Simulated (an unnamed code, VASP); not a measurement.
# SrTiO3 (Tausonite) in two plane-wave programs, part 2 of 2

Aim: how closely do two programs agree when they are given the same cell, functional and k mesh? The cell is taken from a series of runs on this material, whose earlier steps may have relaxed, scaled, displaced or heated it; both programs get it as it stands.

VASP 6.6.1 and the unnamed code.

So far: Starting point; the unnamed code: single point, HSE06.

## 3. VASP: single point, HSE06

Level of this step: HSE06, no spin polarisation; plane waves and PAW (Sr_sv, Ti_sv, O) (VASP).

The same cell, functional and mesh now go to VASP, with its own data sets.

Lines of VASP's logs that name or quote its potential files are left out.

The run reads the wave functions of an earlier VASP run, which isn't shown here.

File INCAR:

```
SYSTEM = SrTiO3
PREC = Accurate
ENCUT = 520
EDIFF = 1E-06
NELM = 100
ISMEAR = 0
SIGMA = 0.01
LREAL = .FALSE.
ALGO = Normal
LHFCALC = .TRUE.
AEXX = 0.25
GGA = PE
HFSCREEN = 0.208
LASPH = .TRUE.
NBANDS = 26
PRECFOCK = Fast
LORBIT = 11
LWAVE = .FALSE.
LCHARG = .FALSE.
KPAR = 8
ISIF = 2
```

File POSCAR:

```
SrTiO3
1.0
    3.9443328000      0.0000000000      0.0000000000
    0.0000000000      3.9443328000      0.0000000000
    0.0000000000      0.0000000000      3.9443328000
Sr Ti O
1 1 3
Direct
    0.5000000000      0.5000000000      0.5000000000
    0.0000000000      0.0000000000      0.0000000000
    0.5000000000      0.0000000000      0.0000000000
    0.0000000000      0.5000000000      0.0000000000
    0.0000000000      0.0000000000      0.5000000000
```

File KPOINTS:

```
Automatic mesh
0
Gamma
4 4 4
0 0 0
```

Potentials, in the order of the species: Sr_sv, Ti_sv and O (PBE family, release 64).

Run with:

```bash
$ mpirun -np 8 vasp_std
```

Numbers of over 12 decimals in the logs are rounded to 6 here.

What it wrote:

```text
[banner, memory and clock lines left out]
running    8 mpi-ranks, on    1 nodes
 distrk:  each k-point on    1 cores,    8 groups
 distr:  one band on    1 cores,    1 groups

 POSCAR found type information on POSCAR SrTiO
 POSCAR found :  3 types and       5 ions
|                                                                             |
|           W    W    AA    RRRRR   N    N  II  N    N   GGGG   !!!           |
|           W    W   A  A   R    R  NN   N  II  NN   N  G    G  !!!           |
|           W    W  A    A  R    R  N N  N  II  N N  N  G       !!!           |
|           W WW W  AAAAAA  RRRRR   N  N N  II  N  N N  G  GGG   !            |
|           WW  WW  A    A  R   R   N   NN  II  N   NN  G    G                |
|           W    W  A    A  R    R  N    N  II  N    N   GGGG   !!!           |
|                                                                             |
|     For optimal performance we recommend to set                             |
|       NCORE = 2 up to number-of-cores-per-socket                            |
|     NCORE specifies how many cores store one orbital (NPAR=cpu/NCORE).      |
|     This setting can greatly improve the performance of VASP for DFT.       |
|     The default, NCORE=1 might be grossly inefficient on modern             |
|     multi-core architectures or massively parallel machines. Do your        |
|     Unfortunately you need to use the default for GW and RPA                |
|     calculations (for HF NCORE is supported but not extensively tested      |
|     yet).                                                                   |
|                                                                             |

 LDA part: xc-table for (Slater+PW92), standard interpolation
 found WAVECAR, reading the header
 POSCAR, INCAR and KPOINTS ok, starting setup
 FFT: planning ... GRIDC
 FFT: planning ... GRID_SOFT
 FFT: planning ... GRID
 reading WAVECAR
 the WAVECAR file was read successfully
 initial charge from wavefunction
 entering main loop
       N       E                     dE             d eps       ncg     rms          rms(c)
DAV:   1    -0.487375920045E+02   -0.48738E+02   -0.17467E+00   604   0.129E+01    0.369E+00
DAV:   2    -0.485577640059E+02    0.17983E+00   -0.45364E-01   574   0.997E+00    0.139E+00
DAV:   3    -0.485795187599E+02   -0.21755E-01   -0.71192E-02   750   0.200E+00    0.105E+00
DAV:   4    -0.485744153991E+02    0.51034E-02   -0.21725E-02   642   0.153E+00    0.625E-01
DAV:   5    -0.485752139126E+02   -0.79851E-03   -0.24216E-03   604   0.322E-01    0.385E-01
DAV:   6    -0.485749813150E+02    0.23260E-03   -0.60463E-04   708   0.249E-01    0.205E-01
DAV:   7    -0.485750032279E+02   -0.21913E-04   -0.15532E-04   648   0.105E-01    0.118E-01
DAV:   8    -0.485750027968E+02    0.43113E-06   -0.41489E-05   716   0.749E-02    0.689E-02
DAV:   9    -0.485750063896E+02   -0.35928E-05   -0.70360E-06   646   0.231E-02    0.397E-02
DAV:  10    -0.485750083370E+02   -0.19474E-05   -0.28635E-06   534   0.137E-02    0.231E-02
DAV:  11    -0.485750096672E+02   -0.13302E-05   -0.86976E-07   318   0.798E-03    0.138E-02
DAV:  12    -0.485750104593E+02   -0.79206E-06   -0.48056E-07   306   0.568E-03
   1 F= -.48575010E+02 E0= -.48575010E+02  d E =-.616534E-67
```

From OUTCAR (step 3):

```text
ion  position               nearest neighbor table
   1  0.500  0.500  0.500-   3 2.79   4 2.79   5 2.79   3 2.79   4 2.79   3 2.79   5 2.79   3 2.79
                             4 2.79   5 2.79   4 2.79   5 2.79   2 3.42   2 3.42   2 3.42   2 3.42
   2  0.000  0.000  0.000-   3 1.97   4 1.97   5 1.97   5 1.97   4 1.97   3 1.97   1 3.42   1 3.42
                             1 3.42   1 3.42   1 3.42   1 3.42   1 3.42   1 3.42
   3  0.500  0.000  0.000-   2 1.97   2 1.97   1 2.79   1 2.79   1 2.79   1 2.79
   4  0.000  0.500  0.000-   2 1.97   2 1.97   1 2.79   1 2.79   1 2.79   1 2.79
   5  0.000  0.000  0.500-   2 1.97   2 1.97   1 2.79   1 2.79   1 2.79   1 2.79

  LATTYP: Found a simple cubic cell.
 ALAT       =     3.9443328000

 Subroutine GETGRP returns: Found 48 space group operations
 (whereof 48 operations were pure point group operations)

The static configuration has the point symmetry O_h .

 Found     10 irreducible k-points:

   k-points           NKPTS =     10   k-points in BZ     NKDIM =     64   number of bands    NBANDS=     26

   dimension x,y,z NGX =    30 NGY =   30 NGZ =   30
   dimension x,y,z NGXF=    60 NGYF=   60 NGZF=   60

   ENCUT  =  520.0 eV  38.22 Ry    6.18 a.u.   7.33  7.33  7.33*2*pi/ulx,y,z

   NELECT =      40.0000    total number of electrons

 k-points in reciprocal lattice and weights: Automatic mesh
   0.00000000  0.00000000  0.00000000       0.016
   0.25000000  0.00000000  0.00000000       0.094
   0.50000000  0.00000000  0.00000000       0.047
   0.25000000  0.25000000  0.00000000       0.188
   0.50000000  0.25000000  0.00000000       0.188
   0.50000000  0.50000000  0.00000000       0.047
   0.25000000  0.25000000  0.25000000       0.125
   0.50000000  0.25000000  0.25000000       0.188
   0.50000000  0.50000000  0.25000000       0.094
   0.50000000  0.50000000  0.50000000       0.016

  exchange ACFDT corr.  =         0.00000000  see jH, gK, PRB 81, 115126

 average (electrostatic) potential at core
       1 -30.5267       2 -72.1740       3 -63.4264       4 -63.4264       5 -63.4264

 E-fermi :   3.0304

 k-point     1 :       0.0000    0.0000    0.0000
  band No.  band energies     occupation
    ...
     16       1.6992      2.00000
     17       1.6992      2.00000
     18       2.5153      2.00000
     19       2.5153      2.00000
     20       2.5153      2.00000
     21       6.1224      0.00000
     22       6.1224      0.00000
     23       6.1224      0.00000
     24       8.3722      0.00000
     25       8.3722      0.00000
    ...

 k-point     2 :       0.2500    0.0000    0.0000
  band No.  band energies     occupation
    ...
     16       1.0726      2.00000
     17       1.1567      2.00000
     18       1.2834      2.00000
     19       2.2632      2.00000
     20       2.2632      2.00000
     21       6.2069      0.00000
     22       7.1963      0.00000
     23       7.1963      0.00000
     24       8.3800      0.00000
     25       9.7515      0.00000
    ...

 k-point     3 :       0.5000    0.0000    0.0000
  band No.  band energies     occupation
    ...
     16       0.4788      2.00000
     17       0.4788      2.00000
     18       0.9196      2.00000
     19       2.1144      2.00000
     20       2.1144      2.00000
     21       6.2956      0.00000
     22       8.1333      0.00000
     23       8.1333      0.00000
     24       8.3858      0.00000
     25      10.7086      0.00000
    ...

  Total       -2.3594187     -2.3594187     -2.3594187     -0.0000000      0.0000000     -0.0000000
  in kB      -61.6020183    -61.6020183    -61.6020183     -0.0000000      0.0000000     -0.0000000
  external PRESSURE =     -61.6020183 kB  Pullay stress =       0.0000000 kB

  energy-cutoff  :      520.00
  volume of cell :       61.36
      direct lattice vectors                 reciprocal lattice vectors
     3.944332800  0.000000000  0.000000000     0.253528303  0.000000000  0.000000000
     0.000000000  3.944332800  0.000000000     0.000000000  0.253528303  0.000000000
     0.000000000  0.000000000  3.944332800     0.000000000  0.000000000  0.253528303

 POSITION                                       TOTAL-FORCE (eV/Angst)
 -----------------------------------------------------------------------------------
      1.97217      1.97217      1.97217         0.000000      0.000000      0.000000
      0.00000      0.00000      0.00000         0.000000      0.000000      0.000000
      1.97217      0.00000      0.00000         0.000000      0.000000      0.000000
      0.00000      1.97217      0.00000         0.000000      0.000000      0.000000
      0.00000      0.00000      1.97217         0.000000      0.000000      0.000000
 -----------------------------------------------------------------------------------
    total drift:                                0.000004     -0.000005      0.000001

  FREE ENERGIE OF THE ION-ELECTRON SYSTEM (eV)
  ---------------------------------------------------
  free  energy   TOTEN  =       -48.5750104593 eV

  energy  without entropy=      -48.5750104593  energy(sigma->0) =      -48.57501046

 total charge
# of ion       s       p       d       tot
------------------------------------------
    1        1.995   5.837   0.163   7.996
    2        2.224   6.316   1.577  10.117
    3        1.565   3.517   0.000   5.082
    4        1.565   3.517   0.000   5.082
    5        1.565   3.517   0.000   5.082
--------------------------------------------------
tot          8.914  22.704   1.740  33.359

[... 3 further parts left out ...]
```

The run ends at a pressure of -6.16 GPa.

## 4. Comparison

Known differences besides the potentials themselves: exact exchange at q = 0 is treated differently, which shows on coarse meshes; VASP keeps PBE cores, the unnamed code makes them for the functional; fixed occupations in the unnamed code, narrow Gaussian smearing in VASP; the cutoff is 420 eV in the unnamed code and 520 eV in VASP; VASP takes a coarser grid for exact exchange (PRECFOCK = Fast). Total energies have different zeros and are not compared.

Both answers:

| quantity | unnamed code | VASP | difference |
| --- | --- | --- | --- |
| gap on the k mesh (eV) | 3.252 | 3.213 | +0.039 |

A gap on the mesh is an upper bound, since the band edges may lie between its points.

## 5. Outcome

| Quantity | Value |
| --- | --- |
| difference in gap on the k mesh (single point, HSE06) | 0.039 eV |

**Reading.** The difference in gap on the k mesh is 0.039 eV (single point, HSE06), within the 0.08 eV picked in this series as the mark of a large difference. Such differences can come from data sets, numerical settings and the points named under the comparisons, not from the functional's error against experiment.

[Lines on the potential files, build, host, timing and source positions are cut from VASP's logs without a mark.]

[Logs are printed without paths, hosts, clocks, repeated set-up lines and the standing remarks that a program may print on its own settings, such as how far it seeks lower states.]

[Hosts, paths, dates, database ids (printed as entryN), source tags and the programs' standing remarks are cut or masked in the printed files.]

[VASP runs that did not converge can be left out without a line of their own.]
